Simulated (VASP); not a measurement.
# A VASP study of CeO2 (PBE + U): structure first, properties next

How well does PBE + U reproduce what experiment finds for CeO2? The cell is relaxed first, and properties follow on it. The steps: magnetic order: ferromagnetic, magnetic order: antiferromagnetic, q = (0, 0, 1/2), magnetic order: antiferromagnetic, q = (1/2, 1/2, 0), the orders side by side, relaxing cell and atoms (PBE + U), second relaxation, density, ELF and potential (PBE + U), band structure (PBE + U), density of states (PBE + U), zone-centre phonons (PBE + U), volume scan with PBE + U, fit for PBE + U, independent-particle dielectric function (PBE + U), optical spectrum (PBE + U), core-level energies (PBE + U) and bands along the symmetry lines (PBE + U + SOC). The start is a cell from a database of measured crystal structures.

Calculated with VASP 6.6.1; PBE, DFT+U (Ce f 5 eV), spin-polarised from a ferromagnetic start (one magnetic atom a cell); plane waves and PAW (Ce, O), in the first sound run; inputs show where later runs differ.

**Measured values to reproduce.**

“New synchrotron powder diffraction facility for long-duration experiments” (2017, pmc:5294393) reports for CeO2, cubic fluorite, by synchrotron X-ray powder diffraction, refinement (NIST standard powder, 100 micrometre thin sample, 25 keV beam): lattice constant a (cubic a, average of weekly measurements over 17 weeks) 5.41168 ± 2e-05 Å [Average of repeated refinements on a certified reference powder (certified a = 5.41165 …].

“Atomistic and experimental study on thermal conductivity of bulk and porous cerium dioxide” (2019, pmc:6474893) quotes from earlier work for CeO2, fluorite (bulk crystal, 300 K): bulk modulus (bulk modulus, quoted experiment) 204 GPa.

“Phase-Assisted Tailored Conductivity of Doped Ceria Electrolytes to Boost SOFC Performance” (2023, pmc:10450644) quotes from earlier work for CeO2, cubic fluorite (pure ceria, literature value): Raman mode (F2g) 462 cm⁻¹ [literature value quoted for comparison; another report gives 465 cm-1; position depends …].

Most raw output is cut from this account.

**1. The structure**

Symmetry: Fm-3m, No. 225, cubic system. The conventional cell has a = 5.407 Å, b = 5.407 Å, c = 5.407 Å, α = 90.00°, β = 90.00°, γ = 90.00°. Nearest to Ce lie 8 O at 2.34 Å. O has 4 Ce at 2.34 Å nearest. Farther neighbours and most contacts between anions are not listed.

**2. Magnetic order: ferromagnetic**

The properties of a magnet depend on its order, so a few collinear patterns are compared first on the cell as listed, beginning with all moments parallel. PBE, the usual starting point, adds the gradient of the density. A Hubbard U penalises fractional filling of the localised shell, which semilocal functionals favour.

Input file INCAR:

```
SYSTEM = CeO2
PREC = Accurate
ENCUT = 520
EDIFF = 1E-06
NELM = 150
ISMEAR = 0
SIGMA = 0.05
LREAL = .FALSE.
ALGO = Normal
GGA = PE
NBANDS = 20
ISPIN = 2
MAGMOM = 1 0 0
LDAU = .TRUE.
LDAUTYPE = 2
LDAUL = 3 -1
LDAUU = 5 0
LDAUJ = 0 0
LDAUPRINT = 1
LASPH = .TRUE.
LMAXMIX = 6
AMIX = 0.2
BMIX = 1E-04
AMIX_MAG = 0.8
BMIX_MAG = 1E-04
LORBIT = 11
LWAVE = .FALSE.
LCHARG = .FALSE.
KPAR = 8
ISIF = 2
```

Input file POSCAR:

```
CeO2
1.0
    0.0000000000      2.7036500000      2.7036500000
    2.7036500000      0.0000000000      2.7036500000
    2.7036500000      2.7036500000      0.0000000000
Ce O
1 2
Direct
    0.0000000000      0.0000000000      0.0000000000
    0.2500000000      0.2500000000      0.2500000000
    0.7500000000      0.7500000000      0.7500000000
```

Input file KPOINTS:

```
Automatic mesh
0
Gamma
7 7 7
0 0 0
```

The projector-augmented-wave data sets are Ce and O (PBE family, release 64).

The run is started by

```console
> mpirun -np 8 vasp_std
```

Wall time 17 s (8 MPI ranks of Intel Xeon 6975P-C (Granite Rapids), shared host); peak memory 1.7 GiB.

The gap is read on the k-mesh alone, so it is an upper bound where the band edges lie off the mesh. DFT+U on an f shell has many metastable occupations, and no search among them was made. At this level the cell is under a pressure of 10.6 GPa, so at these settings it is away from equilibrium.

This step gave:

```
SCF cycles                     : 21
electrons                      : 24
bands                          : 20
irreducible k-points           : 20
symmetry operations            : 48
free energy (TOTEN)            : -24.26 eV
Fermi energy                   : 5.967 eV
pressure                       : 10.57 GPa
metallic                       : no
valence top at k               : -0.2857, 0.2857, 0
conduction bottom at k         : -0.4286, 0.1429, 0
least direct gap at k          : -0.2857, 0.2857, 0
gap on the k-mesh              : 2.508 eV
least direct gap on the k-mesh : 2.622 eV
```

The spin moment in the PAW sphere vanishes on all atoms.

The moments fall under 0.1 μB, and the mesh shows a gap of 2.51 eV.

**3. Magnetic order: antiferromagnetic, q = (0, 0, 1/2)**

This step: PBE, DFT+U (Ce f 5 eV), spin-polarised from an antiferromagnetic start; plane waves and PAW (Ce, O) (VASP 6.6.1).

System of this step: CeO2. The structure is cubic, space group Fm-3m (No. 225). The conventional cell has a = 5.407 Å, b = 5.407 Å, c = 5.407 Å, α = 90.00°, β = 90.00°, γ = 90.00°. Nearest to Ce lie 8 O at 2.34 Å. Nearest to O lie 4 Ce at 2.34 Å. Farther neighbours and most contacts between anions are not listed.

Next, a pattern with opposite moments, which needs a doubled cell; q is given in the reciprocal vectors of the primitive cell.

Changes to INCAR since step 2:

```diff
@@ -10,5 +10,5 @@
 GGA = PE
-NBANDS = 20
+NBANDS = 33
 ISPIN = 2
-MAGMOM = 1 0 0
+MAGMOM = 1 -1 0 0 0 0
 LDAU = .TRUE.
```

Input file POSCAR:

```
CeO2
1.0
    0.0000000000      2.7036500000      2.7036500000
    2.7036500000      0.0000000000      2.7036500000
    5.4073000000      5.4073000000      0.0000000000
Ce O
2 4
Direct
    0.0000000000      0.0000000000      0.0000000000
    0.0000000000      0.0000000000      0.5000000000
    0.2500000000      0.2500000000      0.1250000000
    0.2500000000      0.2500000000      0.6250000000
    0.7500000000      0.7500000000      0.3750000000
    0.7500000000      0.7500000000      0.8750000000
```

KPOINTS is that of step 2.

The run is started by

```console
> mpirun -np 8 vasp_std
```

Wall time 56 s (8 MPI ranks); peak memory 3.3 GiB; 7.3 min of CPU time.

Numbers from this step:

```
SCF cycles                     : 29
electrons                      : 48
bands                          : 33
irreducible k-points           : 44
symmetry operations            : 12
free energy (TOTEN)            : -48.51 eV
Fermi energy                   : 5.928 eV
pressure                       : 10.60 GPa
valence top at k               : 0.2857, 0.2857, 0
conduction bottom at k         : 0, 0, 0
gap on the k-mesh              : 2.455 eV
least direct gap on the k-mesh : 2.603 eV
```

The spin moment in the PAW sphere vanishes on all atoms.

The energy lies -0.0 meV an atom from the first pattern, a difference of sampling, since both runs hold the same state. The moments fall under 0.1 μB, and the mesh shows a gap of 2.45 eV.

**4. Magnetic order: antiferromagnetic, q = (1/2, 1/2, 0)**

INCAR is that of step 3.

Input file POSCAR:

```
CeO2
1.0
    2.7036500000      2.7036500000      0.0000000000
   -2.7036500000      2.7036500000      0.0000000000
    0.0000000000      0.0000000000      5.4073000000
Ce O
2 4
Direct
    0.0000000000      0.0000000000      0.0000000000
    0.5000000000      0.5000000000      0.5000000000
    0.5000000000      0.0000000000      0.2500000000
    0.0000000000      0.5000000000      0.7500000000
    0.5000000000      0.0000000000      0.7500000000
    0.0000000000      0.5000000000      0.2500000000
```

Input file KPOINTS:

```
Automatic mesh
0
Gamma
6 6 4
0 0 0
```

The run is started by

```console
> mpirun -np 8 vasp_std
```

Run time: 28 s. Hardware: 8 MPI ranks; peak memory 2.5 GiB.

A gap read on the k-mesh alone can miss the band edges.

Numbers from this step:

```
SCF cycles                     : 24
irreducible k-points           : 30
symmetry operations            : 16
Fermi energy                   : 6.028 eV
pressure                       : 10.56 GPa
valence top at k               : 0.5, 0, 0
conduction bottom at k         : 0.5, 0, 0.5
least direct gap at k          : 0.5, 0, 0
gap on the k-mesh              : 2.429 eV
least direct gap on the k-mesh : 2.638 eV
```

The energy lies -0.0 meV an atom from the first pattern, a difference of sampling, since both runs hold the same state. The moments fall under 0.1 μB, and the mesh shows a gap of 2.43 eV.

**5. The orders side by side**

This step: collinear orders at PBE, DFT+U (Ce f 5 eV); plane waves and PAW (VASP 6.6.1).

Derived from the runs above.

Patterns, by row:

| start | atoms | energy less that of the first (meV/atom) | largest site moment (μB) | end state |
| --- | --- | --- | --- | --- |
| ferromagnetic | 3 | 0 | 0 | non-magnetic |
| antiferromagnetic, q = (0, 0, 1/2) | 6 | 0 | 0 | non-magnetic |
| antiferromagnetic, q = (1/2, 1/2, 0) | 6 | 0 | 0 | non-magnetic |

All patterns lost their moments. The session goes on with moments started at or near zero.

**6. Relaxing cell and atoms (PBE + U)**

This step: PBE, DFT+U (Ce f 5 eV), zero-moment start; plane waves and PAW (Ce, O) (VASP 6.6.1).

System of this step: CeO2. The structure is cubic, space group Fm-3m (No. 225). Conventional cell: a = 5.407 Å, b = 5.407 Å, c = 5.407 Å, α = 90.00°, β = 90.00°, γ = 90.00°. Nearest to Ce lie 8 O at 2.34 Å. O has 4 Ce at 2.34 Å nearest. Farther neighbours and most contacts between anions are not listed.

The start need not lie at this functional's minimum. ISIF = 3 frees volume, shape and positions, and EDIFFG sets the threshold on forces and stress at which the search stops.

Changes to INCAR since step 4:

```diff
@@ -10,5 +10,5 @@
 GGA = PE
-NBANDS = 33
+NBANDS = 19
 ISPIN = 2
-MAGMOM = 1 -1 0 0 0 0
+MAGMOM = -0 0 0
 LDAU = .TRUE.
@@ -29,2 +29,5 @@
 KPAR = 8
-ISIF = 2
+IBRION = 2
+NSW = 60
+ISIF = 3
+EDIFFG = -0.01
```

Input file POSCAR:

```
CeO2
1.0
    0.0000000000      2.7036500000      2.7036500000
    2.7036500000      0.0000000000      2.7036500000
    2.7036500000      2.7036500000      0.0000000000
Ce O
1 2
Direct
    0.0000000000      0.0000000000      0.0000000000
    0.2500000000      0.2500000000      0.2500000000
    0.7500000000      0.7500000000      0.7500000000
```

Input file KPOINTS:

```
Automatic mesh
0
Gamma
6 6 6
0 0 0
```

The run is started by

```console
> mpirun -np 8 vasp_std
```

Run time: 35 s. Hardware: 8 MPI ranks; peak memory 1.8 GiB; 4.5 min of CPU time.

This run allows spin, but its moments start at zero, where symmetry between the spins tends to hold them, although Ce can carry a moment. The run keeps the 48 symmetry operations of its start, so it cannot find a distortion of lower symmetry.

Step by step:

| step | energy less that of the first step (eV) | largest force (eV/Å) | pressure (GPa) | volume (Å³) |
| --- | --- | --- | --- | --- |
| 1 | 0.0000 | 0.0000 | 10.65 | 39.53 |
| 2 | 0.0568 | 0.0000 | -11.65 | 44.75 |
| 3 | -0.0652 | 0.0000 | -0.14 | 41.63 |
| 4 | -0.0652 | 0.0000 | 0.04 | 41.59 |

```
conventional cell, symmetrised  before  after  change
                         a (Å)   5.407  5.500  +1.7 %
                         b (Å)   5.407  5.500  +1.7 %
                         c (Å)   5.407  5.500  +1.7 %
              volume (Å³/atom)   13.18  13.86  +5.2 %
```

The relaxed structure:

```cif
data_structure
_symmetry_space_group_name_H-M 'P 1'
_symmetry_Int_Tables_number 1
_cell_length_a 3.8889
_cell_length_b 3.8889
_cell_length_c 3.8889
_cell_angle_alpha 60.000
_cell_angle_beta 60.000
_cell_angle_gamma 60.000
_cell_volume 41.59
loop_
_atom_site_label
_atom_site_type_symbol
_atom_site_fract_x
_atom_site_fract_y
_atom_site_fract_z
_atom_site_occupancy
Ce1 Ce 0.00000 0.00000 0.00000 1
O2 O 0.25000 0.25000 0.25000 1
O3 O 0.75000 0.75000 0.75000 1
```

Numbers from this step:

```yaml
electrons: 24
bands: 19
irreducible_k_points: 16
symmetry_operations: 48
free_energy_toten: -24.32 eV
fermi_energy: 5.277 eV
pressure: 0.04348 GPa
valence_top_at_k: 0.5, 0.3333, 0.1667
conduction_bottom_at_k: 0.5, 0, 0
least_direct_gap_at_k: -0.3333, 0.1667, 0
scf_cycles_over_all_ionic_steps: 67
gap_on_the_k_mesh: 2.371 eV
least_direct_gap_on_the_k_mesh: 2.518 eV
```

It ends with forces that vanish by symmetry and a pressure of 0.04 GPa.

**7. Second relaxation**

The basis stayed that of the start cell while the cell moved. A rerun from the cell reached resets it; the error of the finite cutoff stays.

INCAR is that of step 6.

Input file POSCAR:

```
CeO2
1.0
    0.0000000000      2.7498982571      2.7498982571
    2.7498982571      0.0000000000      2.7498982571
    2.7498982571      2.7498982571      0.0000000000
Ce O
1 2
Direct
    0.0000000000      0.0000000000      0.0000000000
    0.2500000000      0.2500000000      0.2500000000
    0.7500000000      0.7500000000      0.7500000000
```

KPOINTS is that of step 6.

The run is started by

```console
> mpirun -np 8 vasp_std
```

Wall time 13 s (8 MPI ranks); peak memory 1.8 GiB; 1.7 min of CPU time.

Little changed from the start: no atom moved by 0.005 Å and no cell edge by 0.1 %.

Numbers from this step:

| Item | Value |
| --- | --- |
| free energy (TOTEN) | -24.33 eV |
| Fermi energy | 5.280 eV |
| pressure | 0.05174 GPa |
| SCF cycles over all ionic steps | 24 |
| gap on the k-mesh | 2.373 eV |
| least direct gap on the k-mesh | 2.520 eV |

It ends with forces that vanish by symmetry and a pressure of 0.05 GPa. The volume moved by under 0.01 %: the run met its threshold at the first step.

**8. Density, ELF and potential (PBE + U)**

A single point on the relaxed cell gives a clean self-consistent state, with density, ELF and potential written out.

Changes to INCAR since step 7:

```diff
@@ -27,7 +27,5 @@
 LWAVE = .FALSE.
-LCHARG = .FALSE.
-KPAR = 8
-IBRION = 2
-NSW = 60
-ISIF = 3
-EDIFFG = -0.01
+LCHARG = .TRUE.
+ISIF = 2
+LELF = .TRUE.
+LVHAR = .TRUE.
```

POSCAR is that of step 7.

KPOINTS is that of step 7.

The run is started by

```console
> mpirun -np 8 vasp_std
```

It took 9.8 s on 8 MPI ranks; peak memory 1 GiB; 74 s of CPU time.

With spin, VASP writes an ELF for each channel.

This step gave:

* SCF cycles: 20
* bands: 24
* Fermi energy: 5.381 eV
* pressure: 0.09079 GPa
* gap on the k-mesh: 2.372 eV
* least direct gap on the k-mesh: 2.518 eV

Valence electrons inside each PAW sphere by angular momentum. Sphere charges, by row:

```csv
atom,s (e),p (e),d (e),f (e),tot (e)
Ce1,2.01,5.815,0.91,0.699,9.434
O2,1.571,3.445,0,0,5.017
O3,1.571,3.445,0,0,5.017
```

ELF of up spins in the ac plane of a cell with a along [110], b along [-110] and c along [001] of the cube at fractional y = 0.000, with atoms of Ce and O within 0.2 Å of it. It is the smooth field of the valence electrons, not physical close to the nuclei.

Ten even steps from '0' (0.01) to '9' (0.86), each cell a mean:
```
5983132269659831322696
9963687448999636874489
7526988734775269887347
1128867951111288679511
0038988961000389889610
0025888741000258887410
0002333210000023332100
0000111100000001111000
0013566420000135664200
0037999851000379998510
0038977961000389779610
4227868841342278688413
9744899636997448996369
8973465359989734653599
2894111179528941111795
```
Columns run along a (7.8 Å), rows up along c (5.5 Å), edges of the conventional cell, whose origin can differ from the input's. Atoms in or near the plane, at fractional coordinates: Ce at (0.00, 0.00), Ce at (0.50, 0.00), O at (0.25, 0.25), O at (0.75, 0.25), O at (0.25, 0.75), O at (0.75, 0.75).

Electrostatic potential energy in the ac plane of a cell with a along [110], b along [-110] and c along [001] of the cube at fractional y = 0.000, with atoms of Ce and O within 0.2 Å of it. With pseudopotentials it is smooth inside the atoms' cores, unlike the true potential.

Ten even steps from '_' (-68 eV) to '@' (5 eV), each cell a mean:
```
__..==%%@@@@@@@@**::____..==%%@@@@@@@@**::__
::==**%%@@%%@@@@%%++::::==**%%@@%%@@@@%%++::
**##%%@@**--==%%@@%%****##%%@@**--==%%@@%%**
%%@@@@@@==::::##@@@@@@%%@@@@@@==::::##@@@@@@
@@@@@@@@**--==%%@@@@@@@@@@@@@@**--==%%@@@@@@
@@@@@@@@@@%%@@@@@@@@@@@@@@@@@@@@%%@@@@@@@@@@
@@@@@@@@@@@@@@@@@@@@@@@@@@@@@@@@@@@@@@@@@@@@
@@@@@@@@@@@@@@@@@@@@@@@@@@@@@@@@@@@@@@@@@@@@
@@@@@@@@@@@@@@@@@@@@@@@@@@@@@@@@@@@@@@@@@@@@
@@@@@@@@%%**##@@@@@@@@@@@@@@@@%%**##@@@@@@@@
@@@@@@@@==::--##@@@@@@@@@@@@@@==::--##@@@@@@
%%%%@@@@==::::##@@%%%%%%%%@@@@==::::##@@%%%%
==**%%@@%%**##@@%%##++==**%%@@%%**##@@%%##++
__::++%%@@@@@@@@##==..__::++%%@@@@@@@@##==..
____==%%@@@@@@%%**::______==%%@@@@@@%%**::__
```
Columns run along a (7.8 Å; values clipped at the 3rd and 97th percentile), rows up along c (5.5 Å), edges of the conventional cell, whose origin can differ from the input's. Atoms in or near the plane, at fractional coordinates: Ce at (0.00, 0.00), Ce at (0.50, 0.00), O at (0.25, 0.25), O at (0.75, 0.25), O at (0.25, 0.75), O at (0.75, 0.75).

Valence density in the ac plane of a cell with a along [110], b along [-110] and c along [001] of the cube at fractional y = 0.000, with atoms of Ce and O within 0.2 Å of it. It is the smooth field of the valence electrons, not physical close to the nuclei.

Ten even steps from '0' (0.0 e/Å³) to '9' (7.3 e/Å³), each cell a mean:
```
1210000012212100000122
2210011001222100110012
1000354100110003541001
0001598200000015982000
0000364100000003641000
0000011000000000110000
0000000000000000000000
0000000000000000000000
0000000000000000000000
0000132000000001320000
0001486200000014862000
0001497200000014972000
1100132101111001321011
2210000002222100000022
0220000012102200000121
```
Columns run along a (7.8 Å), rows up along c (5.5 Å), edges of the conventional cell, whose origin can differ from the input's. Atoms in or near the plane, at fractional coordinates: Ce at (0.00, 0.00), Ce at (0.50, 0.00), O at (0.25, 0.25), O at (0.75, 0.25), O at (0.25, 0.75), O at (0.75, 0.75).

In this run the pressure is 0.09 GPa, small enough to go on.

(Continued in part 2 of 3.)

[Lines on the potential files, build, host, timing and source positions are cut from VASP's logs without a mark.]

[Logs are printed without paths, hosts, clocks, repeated set-up lines and the standing remarks that a program may print on its own settings, such as how far it seeks lower states.]

[Hosts, paths, dates, database ids (printed as entryN), source tags and the programs' standing remarks are cut or masked in the printed files.]

[A measured line is paired with the nearest computed mode of its activity, which favours agreement.]

[In band tables of VASP the shares of atoms and orbitals are scaled to a sum of 1 inside the atoms' spheres.]
